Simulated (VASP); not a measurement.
**Mg3Si4H2O12 (Talc) with PBEsol: from relaxation to properties**

Aim: relax Mg3Si4H2O12 (Talc), then compute properties on the relaxed cell. The steps: full relaxation (PBEsol), second relaxation, density, ELF and potential (PBEsol), bands along the symmetry lines (PBEsol), density of states (PBEsol), dielectric tensor and Born charges (PBEsol) and optical spectrum (PBEsol). The start is a cell from a database of measured crystal structures.

Method: PBEsol; plane waves and PAW (Mg, Si, H, O), in VASP 6.6.1.

### Step 1. Set-up

The cell holds 21 atoms: 3 Mg, 4 Si, 2 H and 12 O. Cell: a = 5.290 Å, b = 5.291 Å, c = 9.460 Å, α = 85.3°, β = 81.3°, γ = 60.1°.

### Step 2. Full relaxation (PBEsol)

Properties are meant for the cell that this level of theory prefers, so cell and atoms are relaxed first (ISIF = 3) until forces and stress are small; EDIFFG sets the threshold. PBEsol restores the gradient expansion of exchange and is tuned for the cells of solids.

File INCAR:

```
SYSTEM = Mg3Si4H2O12
PREC = Accurate
ENCUT = 520
EDIFF = 1E-06
NELM = 100
ISMEAR = 0
SIGMA = 0.05
LREAL = Auto
ALGO = Fast
GGA = PS
NBANDS = 69
LORBIT = 11
LWAVE = .FALSE.
LCHARG = .FALSE.
KPAR = 4
NCORE = 2
IBRION = 2
NSW = 60
ISIF = 3
EDIFFG = -0.01
```

File POSCAR:

```
Mg3Si4H2O12
1.0
    5.2900000000      0.0000000000      0.0000000000
    2.6377955456      4.5864943416      0.0000000000
    1.4276631045      0.0781915953      9.3513241915
Mg Si H O
3 4 2 12
Direct
    0.0000000000      0.0000000000      0.0000000000
    0.3332000000      0.3333600000      0.9999400000
    0.6668000000      0.6666400000      0.0000600000
    0.2573200000      0.9948200000      0.2909300000
    0.7426800000      0.0051800000      0.7090700000
    0.5899700000      0.3282600000      0.2910800000
    0.4100300000      0.6717400000      0.7089200000
    0.9500000000      0.6620000000      0.2030000000
    0.0500000000      0.3380000000      0.7970000000
    0.6353000000      0.3312000000      0.1176000000
    0.3647000000      0.6688000000      0.8824000000
    0.9704000000      0.6652000000      0.1126000000
    0.0296000000      0.3348000000      0.8874000000
    0.3032000000      0.9976000000      0.1176000000
    0.6968000000      0.0024000000      0.8824000000
    0.9088000000      0.1426000000      0.3481000000
    0.0912000000      0.8574000000      0.6519000000
    0.3907000000      0.1782000000      0.3494000000
    0.6093000000      0.8218000000      0.6506000000
    0.4270000000      0.6602000000      0.3484000000
    0.5730000000      0.3398000000      0.6516000000
```

File KPOINTS:

```
Automatic mesh
0
Gamma
4 4 2
0 0 0
```

The projector-augmented-wave data sets are Mg, Si, H and O (PBE family, release 64).

Run with:

```sh
$ mpirun -np 8 vasp_std
```

Log:

```text
[banner, memory and clock lines left out]
running    8 mpi-ranks, on    1 nodes
 distrk:  each k-point on    2 cores,    4 groups
 distr:  one band on    2 cores,    1 groups

 POSCAR found type information on POSCAR MgSiH O
 POSCAR found :  4 types and      21 ions
|                                                                             |
|               ----> ADVICE to this user running VASP <----                  |
|                                                                             |
|     You enforced a specific xc type in the INCAR file but a different       |
|     [... a line on the potential file left out ...]
|     I HOPE YOU KNOW WHAT YOU ARE DOING!                                     |
|                                                                             |

 LDA part: xc-table for (Slater+PW92), standard interpolation
 POSCAR, INCAR and KPOINTS ok, starting setup
 FFT: planning ... GRIDC
 FFT: planning ... GRID_SOFT
 FFT: planning ... GRID
 WAVECAR not read
 entering main loop
       N       E                     dE             d eps       ncg     rms          rms(c)
DAV:   1     0.525889141436E+03    0.52589E+03   -0.49693E+04  2840   0.129E+03
DAV:   2    -0.130536660683E+03   -0.65643E+03   -0.63648E+03  3378   0.296E+02
DAV:   3    -0.169515218650E+03   -0.38979E+02   -0.38754E+02  3464   0.747E+01
DAV:   4    -0.169970279093E+03   -0.45506E+00   -0.45415E+00  3416   0.886E+00
DAV:   5    -0.169977345214E+03   -0.70661E-02   -0.70612E-02  3440   0.106E+00    0.321E+01
RMM:   6    -0.151526817138E+03    0.18451E+02   -0.58384E+01  2760   0.256E+01    0.132E+01
RMM:   7    -0.151574517508E+03   -0.47700E-01   -0.53790E+00  2760   0.727E+00    0.665E+00
RMM:   8    -0.151432579547E+03    0.14194E+00   -0.57605E-01  2760   0.353E+00    0.114E+00
RMM:   9    -0.151432280404E+03    0.29914E-03   -0.10860E-01  2760   0.128E+00    0.496E-01
RMM:  10    -0.151442503711E+03   -0.10223E-01   -0.70602E-02  2760   0.880E-01    0.470E-01
RMM:  11    -0.151438784236E+03    0.37195E-02   -0.15169E-02  2760   0.460E-01    0.363E-02
RMM:  12    -0.151439207959E+03   -0.42372E-03   -0.31083E-03  2760   0.216E-01    0.696E-02
RMM:  13    -0.151439177778E+03    0.30181E-04   -0.42047E-04  2788   0.690E-02    0.237E-02
RMM:  14    -0.151439184696E+03   -0.69179E-05   -0.13211E-04  2821   0.353E-02    0.871E-03
RMM:  15    -0.151439187403E+03   -0.27070E-05   -0.21904E-05  2670   0.139E-02    0.733E-03
RMM:  16    -0.151439187348E+03    0.55279E-07   -0.10204E-05  2633   0.106E-02    0.242E-03
RMM:  17    -0.151439187338E+03    0.93551E-08   -0.14195E-06  1864   0.420E-03
   1 F= -.15143919E+03 E0= -.15143919E+03  d E =-.151439E+03
 curvature:   0.00 expect dE= 0.000E+00 dE for cont linesearch  0.000E+00
 trial: gam= 0.00000 g(F)=  0.204E+02 g(S)=  0.112E+01 ort = 0.000E+00 (trialstep = 0.100E+01)
 search vector abs. value=  0.215E+02
 bond charge predicted
       N       E                     dE             d eps       ncg     rms          rms(c)
DAV:   1    -0.123711330864E+03    0.27728E+02   -0.21668E+03  3106   0.164E+02    0.141E+01
RMM:   2    -0.138626615656E+03   -0.14915E+02   -0.18528E+02  2801   0.368E+01    0.718E+00
RMM:   3    -0.142538152627E+03   -0.39115E+01   -0.26771E+01  2760   0.152E+01    0.665E+00
RMM:   4    -0.142327070889E+03    0.21108E+00   -0.24719E+00  2765   0.497E+00    0.429E+00
RMM:   5    -0.142241784691E+03    0.85286E-01   -0.13739E+00  2776   0.335E+00    0.230E+00
RMM:   6    -0.142213929650E+03    0.27855E-01   -0.24279E-01  2762   0.171E+00    0.121E+00
RMM:   7    -0.142192389633E+03    0.21540E-01   -0.52203E-02  2762   0.726E-01    0.550E-01
RMM:   8    -0.142197292788E+03   -0.49032E-02   -0.12063E-01  2764   0.105E+00    0.627E-01
RMM:   9    -0.142189917976E+03    0.73748E-02   -0.20311E-02  2760   0.441E-01    0.121E-01
RMM:  10    -0.142190222807E+03   -0.30483E-03   -0.42181E-03  2760   0.217E-01    0.584E-02
RMM:  11    -0.142190215949E+03    0.68573E-05   -0.33886E-04  2791   0.553E-02    0.120E-02
RMM:  12    -0.142190226885E+03   -0.10936E-04   -0.91545E-05  2741   0.215E-02    0.153E-02
RMM:  13    -0.142190226099E+03    0.78592E-06   -0.12555E-05  2492   0.107E-02    0.735E-03
RMM:  14    -0.142190225923E+03    0.17618E-06   -0.10613E-05  2420   0.958E-03    0.273E-03
RMM:  15    -0.142190225974E+03   -0.51346E-07   -0.98905E-07  1797   0.287E-03
   2 F= -.14219023E+03 E0= -.14219023E+03  d E =0.924896E+01
[... from here on, the cycles between the ionic steps are left out ...]
   3 F= -.14618945E+03 E0= -.14618945E+03  d E =0.524973E+01
   4 F= -.14957583E+03 E0= -.14957583E+03  d E =0.186336E+01
   5 F= -.15199182E+03 E0= -.15199182E+03  d E =-.552635E+00
   6 F= -.15254155E+03 E0= -.15254155E+03  d E =-.110237E+01
   7 F= -.15254708E+03 E0= -.15254708E+03  d E =-.110789E+01
   8 F= -.15254728E+03 E0= -.15254728E+03  d E =-.110810E+01
   9 F= -.15255766E+03 E0= -.15255766E+03  d E =-.103748E-01
  10 F= -.15257555E+03 E0= -.15257555E+03  d E =-.282642E-01
  11 F= -.15257614E+03 E0= -.15257614E+03  d E =-.593544E-03
  12 F= -.15257958E+03 E0= -.15257958E+03  d E =-.402690E-02
  13 F= -.15258435E+03 E0= -.15258435E+03  d E =-.477335E-02
  14 F= -.15258731E+03 E0= -.15258731E+03  d E =-.773007E-02
  15 F= -.15258886E+03 E0= -.15258886E+03  d E =-.155718E-02
  16 F= -.15258898E+03 E0= -.15258898E+03  d E =-.167122E-02
  17 F= -.15259053E+03 E0= -.15259053E+03  d E =-.154822E-02
  18 F= -.15259231E+03 E0= -.15259231E+03  d E =-.333594E-02
  19 F= -.15259337E+03 E0= -.15259337E+03  d E =-.106068E-02
  20 F= -.15259357E+03 E0= -.15259357E+03  d E =-.125766E-02
  21 F= -.15259357E+03 E0= -.15259357E+03  d E =-.125922E-02
  22 F= -.15259368E+03 E0= -.15259368E+03  d E =-.104262E-03
  23 F= -.15259381E+03 E0= -.15259381E+03  d E =-.234946E-03
  24 F= -.15259389E+03 E0= -.15259389E+03  d E =-.780809E-04
  25 F= -.15259405E+03 E0= -.15259405E+03  d E =-.241454E-03
  26 F= -.15259408E+03 E0= -.15259408E+03  d E =-.267944E-03
  27 F= -.15259411E+03 E0= -.15259411E+03  d E =-.306033E-03
  28 F= -.15259422E+03 E0= -.15259422E+03  d E =-.106508E-03
  29 F= -.15259431E+03 E0= -.15259431E+03  d E =-.194872E-03
  30 F= -.15259444E+03 E0= -.15259444E+03  d E =-.136141E-03
  31 F= -.15259458E+03 E0= -.15259458E+03  d E =-.274704E-03
  32 F= -.15259473E+03 E0= -.15259473E+03  d E =-.142067E-03
  33 F= -.15259494E+03 E0= -.15259494E+03  d E =-.361090E-03
  34 F= -.15259513E+03 E0= -.15259513E+03  d E =-.182884E-03
  35 F= -.15259528E+03 E0= -.15259528E+03  d E =-.334053E-03
  36 F= -.15259540E+03 E0= -.15259540E+03  d E =-.123873E-03
  37 F= -.15259562E+03 E0= -.15259562E+03  d E =-.340918E-03
  38 F= -.15259546E+03 E0= -.15259546E+03  d E =-.181165E-03
  39 F= -.15259565E+03 E0= -.15259565E+03  d E =-.373201E-03
  40 F= -.15259594E+03 E0= -.15259594E+03  d E =-.284976E-03
  41 F= -.15259600E+03 E0= -.15259600E+03  d E =-.344375E-03
  42 F= -.15259589E+03 E0= -.15259589E+03  d E =-.237842E-03
  43 F= -.15259600E+03 E0= -.15259600E+03  d E =-.347709E-03
  44 F= -.15259620E+03 E0= -.15259620E+03  d E =-.201299E-03
  45 F= -.15259621E+03 E0= -.15259621E+03  d E =-.209671E-03
  46 F= -.15259637E+03 E0= -.15259637E+03  d E =-.165663E-03
  47 F= -.15259642E+03 E0= -.15259642E+03  d E =-.215772E-03
  48 F= -.15259652E+03 E0= -.15259652E+03  d E =-.991567E-04
  49 F= -.15259653E+03 E0= -.15259653E+03  d E =-.101176E-03
  50 F= -.15259658E+03 E0= -.15259658E+03  d E =-.512385E-04
  51 F= -.15259659E+03 E0= -.15259659E+03  d E =-.595962E-04
  52 F= -.15259662E+03 E0= -.15259662E+03  d E =-.385884E-04
  53 F= -.15259664E+03 E0= -.15259664E+03  d E =-.515821E-04
 curvature:  -1.23 expect dE=-0.951E-04 dE for cont linesearch -0.610E-11
 trial: gam= 0.46114 g(F)=  0.522E-04 g(S)=  0.248E-04 ort = 0.500E-07 (trialstep = 0.429E+00)
 search vector abs. value=  0.185E-03
 bond charge predicted
       N       E                     dE             d eps       ncg     rms          rms(c)
DAV:   1    -0.152596654322E+03   -0.17256E-04   -0.70501E-03  2830   0.346E-01    0.225E-02
RMM:   2    -0.152596662791E+03   -0.84694E-05   -0.13727E-04  2760   0.469E-02    0.103E-02
RMM:   3    -0.152596661705E+03    0.10865E-05   -0.10685E-05  2728   0.141E-02    0.503E-03
RMM:   4    -0.152596661261E+03    0.44307E-06   -0.26384E-06  2038   0.654E-03
  54 F= -.15259666E+03 E0= -.15259666E+03  d E =-.242854E-04
 trial-energy change:   -0.000024  1 .order   -0.000025   -0.000033   -0.000017
 step:   0.8803(harm=  0.8803)  dis= 0.00120  next Energy=  -152.596671 (dE=-0.339E-04)
 reached required accuracy - stopping structural energy minimisation
```

Elapsed: 22 min, on 8 MPI ranks of Intel Xeon Platinum 8259CL at 2.50GHz (Skylake/Cascade Lake), shared host; peak memory 2.6 GiB.

Lines that name or quote the potential files are left out of all logs, and their timing lines are given in words.

Parts of OUTCAR (step 2):

```text
ion  position               nearest neighbor table
   1  0.000  0.000  0.000-  12 2.05  13 2.05  14 2.08  15 2.08  10 2.08  11 2.08   2 3.05   3 3.05
                             3 3.06   2 3.06   3 3.06   2 3.06   4 3.24   5 3.24   6 3.25   7 3.25
   2  0.333  0.333  1.000-  13 2.05  12 2.06  10 2.08  15 2.08  14 2.08  11 2.08   1 3.05   3 3.05
                             3 3.06   1 3.06   1 3.06   3 3.06   6 3.24   5 3.24   4 3.24   7 3.24
   3  0.667  0.667  0.000-  12 2.05  13 2.06  11 2.08  14 2.08  15 2.08  10 2.08   1 3.05   2 3.05
                             2 3.06   1 3.06   1 3.06   2 3.06   7 3.24   4 3.24   5 3.24   6 3.24
   4  0.257  0.995  0.291-  14 1.62  18 1.62  16 1.62  20 1.62   6 3.05   6 3.06   6 3.06   1 3.24
                             3 3.24   2 3.24
   5  0.743  0.005  0.709-  15 1.62  19 1.62  17 1.62  21 1.62   7 3.05   7 3.06   7 3.06   1 3.24
                             2 3.24   3 3.24
   6  0.590  0.328  0.291-  20 1.62  10 1.62  18 1.62  16 1.62   4 3.05   4 3.06   4 3.06   2 3.24
                             3 3.24   1 3.25
   7  0.410  0.672  0.709-  21 1.62  11 1.62  19 1.62  17 1.62   5 3.05   5 3.06   5 3.06   3 3.24
                             2 3.24   1 3.25
   8  0.950  0.662  0.203-  12 0.85
   9  0.050  0.338  0.797-  13 0.85
  10  0.635  0.331  0.118-   6 1.62   2 2.08   3 2.08   1 2.08
  11  0.365  0.669  0.882-   7 1.62   3 2.08   2 2.08   1 2.08
  12  0.970  0.665  0.113-   8 0.85   1 2.05   3 2.05   2 2.06
  13  0.030  0.335  0.887-   9 0.85   1 2.05   2 2.05   3 2.06
  14  0.303  0.998  0.118-   4 1.62   3 2.08   2 2.08   1 2.08
  15  0.697  0.002  0.882-   5 1.62   2 2.08   3 2.08   1 2.08
  16  0.909  0.143  0.348-   4 1.62   6 1.62
  17  0.091  0.857  0.652-   5 1.62   7 1.62
  18  0.391  0.178  0.349-   6 1.62   4 1.62
  19  0.609  0.822  0.651-   7 1.62   5 1.62
  20  0.427  0.660  0.348-   6 1.62   4 1.62
  21  0.573  0.340  0.652-   7 1.62   5 1.62

  LATTYP: Found a triclinic cell.
 ALAT       =    15.2196370289
 B/A-ratio  =     0.3475772773
 C/A-ratio  =     1.2678180248
 COS(alpha) =     0.0105267721
 COS(beta)  =     0.6051076822
 COS(gamma) =     0.7889585725

 Subroutine GETGRP returns: Found  2 space group operations
 (whereof  2 operations were pure point group operations)

The static configuration has the point symmetry S_2 .

 Found     20 irreducible k-points:

   k-points           NKPTS =     20   k-points in BZ     NKDIM =     20   number of bands    NBANDS=     69

   dimension x,y,z NGX =    40 NGY =   40 NGZ =   70
   dimension x,y,z NGXF=    80 NGYF=   80 NGZF=  140

   ENCUT  =  520.0 eV  38.22 Ry    6.18 a.u.   9.84  9.84 17.59*2*pi/ulx,y,z

   NELECT =      96.0000    total number of electrons

 k-points in reciprocal lattice and weights: Automatic mesh
   0.00000000  0.00000000  0.00000000       0.031
   0.25000000  0.00000000 -0.00000000       0.062
   0.50000000  0.00000000 -0.00000000       0.031
   0.00000000  0.25000000  0.00000000       0.062
   0.25000000  0.25000000  0.00000000       0.062
   0.50000000  0.25000000 -0.00000000       0.062
  -0.25000000  0.25000000  0.00000000       0.062
   0.00000000  0.50000000  0.00000000       0.031
   0.25000000  0.50000000 -0.00000000       0.062
[...]
0.25000000  0.50000000  0.50000000       0.062
   0.50000000  0.50000000  0.50000000       0.031

 average (electrostatic) potential at core
       1 -36.0032       2 -35.9993       3 -35.9993       4 -86.1970       5 -86.1970
       6 -86.1980       7 -86.1980       8 -35.9051       9 -35.9051      10 -71.6784
      11 -71.6784      12 -71.7229      13 -71.7229      14 -71.6790      15 -71.6790
      16 -72.3930      17 -72.3930      18 -72.3846      19 -72.3846      20 -72.3988
      21 -72.3988

 E-fermi :   1.2863

 k-point     1 :       0.0000    0.0000    0.0000
  band No.  band energies     occupation
    ...
     44       0.6027      2.00000
     45       1.0417      2.00000
     46       1.0480      2.00000
     47       1.0534      2.00000
     48       1.0697      2.00000
     49       6.2946      0.00000
     50       7.7449      0.00000
     51       9.2113      0.00000
     52       9.3151      0.00000
     53       9.9248      0.00000
    ...

 k-point     2 :       0.2500    0.0000   -0.0000
  band No.  band energies     occupation
    ...
     44       0.6323      2.00000
     45       0.6736      2.00000
     46       0.7098      2.00000
     47       0.7630      2.00000
     48       1.0115      2.00000
     49       7.1305      0.00000
     50       8.2763      0.00000
     51       9.5256      0.00000
     52       9.6238      0.00000
     53      10.1955      0.00000
    ...

 k-point     3 :       0.5000    0.0000   -0.0000
  band No.  band energies     occupation
    ...
     44       0.4062      2.00000
     45       0.5521      2.00000
     46       0.5856      2.00000
     47       0.6848      2.00000
     48       0.9271      2.00000
     49       8.5417      0.00000
     50       8.7789      0.00000
     51       9.0216      0.00000
     52       9.4643      0.00000
     53      10.2590      0.00000
    ...

  Total       -0.0166688     -0.0269477     -0.0056917      0.0109740     -0.0141733      0.0036300
  in kB       -0.1150928     -0.1860656     -0.0392994      0.0757720     -0.0978618      0.0250640
  external PRESSURE =      -0.1134859 kB  Pullay stress =       0.0000000 kB

  energy-cutoff  :      520.00
  volume of cell :      232.04
      direct lattice vectors                 reciprocal lattice vectors
     5.306483995  0.001032588 -0.000265904     0.188468429 -0.108478149 -0.027503484
     2.646914692  4.599035947 -0.001274590    -0.000042403  0.217460796 -0.001739558
     1.431615489  0.076346079  9.509065716     0.000005264  0.000026115  0.105161800

 POSITION                                       TOTAL-FORCE (eV/Angst)
 -----------------------------------------------------------------------------------
      0.00000      0.00000      0.00000        -0.000000      0.000000     -0.000000
      2.64901      1.53481      0.00023         0.000250      0.000988      0.000212
      6.73600      3.14160      9.50729        -0.000250     -0.000988     -0.000212
      4.41677      4.59775      2.72291         0.004343     -0.000947     -0.004088
      4.96824      0.07866      6.78461        -0.004343      0.000947      0.004088
      4.41979      1.53304      2.72438        -0.006790      0.002628     -0.000990
      4.96523      3.14337      6.78314         0.006790     -0.002628      0.000990
      7.07092      3.07664      2.01800         0.004932     -0.000221      0.000572
      2.31410      1.59977      7.48952        -0.004932      0.000221     -0.000572
      4.41743      1.53355      1.09193        -0.002367      0.000173      0.002255
      4.96758      3.14286      8.41559         0.002367     -0.000173     -0.002255
      7.07206      3.06862      1.04481        -0.000352     -0.000244     -0.002394
      2.31295      1.60779      8.46271         0.000352      0.000244      0.002394
      4.41802      4.59653      1.09073         0.001189     -0.001338      0.002517
      4.96699      0.07989      8.41679        -0.001189      0.001338     -0.002517
      5.68780      0.66172      3.27547        -0.000313      0.001032     -0.001211
      3.69722      4.01470      6.23206         0.000313     -0.001032      0.001211
      3.03486      0.86920      3.28392         0.000248      0.000677     -0.007906
      6.35015      3.80721      6.22360        -0.000248     -0.000677      0.007906
      4.53961      3.06566      3.28072        -0.002793      0.000868     -0.008919
      4.84541      1.61075      6.22680         0.002793     -0.000868      0.008919
 -----------------------------------------------------------------------------------
    total drift:                                0.000000      0.000000      0.000000

  FREE ENERGIE OF THE ION-ELECTRON SYSTEM (eV)
  ---------------------------------------------------
  free  energy   TOTEN  =      -152.5966612614 eV

  energy  without entropy=     -152.5966612614  energy(sigma->0) =     -152.59666126

 reached required accuracy - stopping structural energy minimisation

 total charge
# of ion       s       p       d       tot
------------------------------------------
    1        0.143   0.175   0.077   0.395
    2        0.143   0.175   0.078   0.396
    3        0.143   0.175   0.078   0.396
    4        0.650   0.988   0.000   1.638
    5        0.650   0.988   0.000   1.638
    6        0.650   0.988   0.000   1.638
    7        0.650   0.988   0.000   1.638
    8        0.611   0.122   0.000   0.733
    9        0.611   0.122   0.000   0.733
   10        1.547   3.615   0.000   5.162
   11        1.547   3.615   0.000   5.162
   12        1.544   3.620   0.000   5.164
   13        1.544   3.620   0.000   5.164
   14        1.547   3.616   0.000   5.162
   15        1.547   3.616   0.000   5.162
   16        1.546   3.658   0.000   5.204
   17        1.546   3.658   0.000   5.204
   18        1.546   3.657   0.000   5.203
   19        1.546   3.657   0.000   5.203
   20        1.546   3.657   0.000   5.203
   21        1.546   3.657   0.000   5.203
--------------------------------------------------
tot         22.801  48.369   0.233  71.403

[... 3 further parts left out ...]
```

The gap is read on the k-mesh alone, so it is an upper bound where the band edges lie off the mesh. The bonds form layers, held to each other by dispersion, which PBEsol lacks, so the spacing between them is unreliable. The PAW data sets were made with PBE, which is usual practice but a small mismatch for other functionals. The run keeps the 2 symmetry operations of its start, so it cannot find a distortion of lower symmetry.

[end of part 1 of 7]

[Lines on the potential files, build, host, timing and source positions are cut from VASP's logs without a mark.]

[Logs are printed without paths, hosts, clocks, repeated set-up lines and the standing remarks that a program may print on its own settings, such as how far it seeks lower states.]

[Hosts, paths, dates, database ids (printed as entryN), source tags and the programs' standing remarks are cut or masked in the printed files.]

[A measured line is paired with the nearest computed mode of its activity, which favours agreement.]

[In band tables of VASP the shares of atoms and orbitals are scaled to a sum of 1 inside the atoms' spheres.]
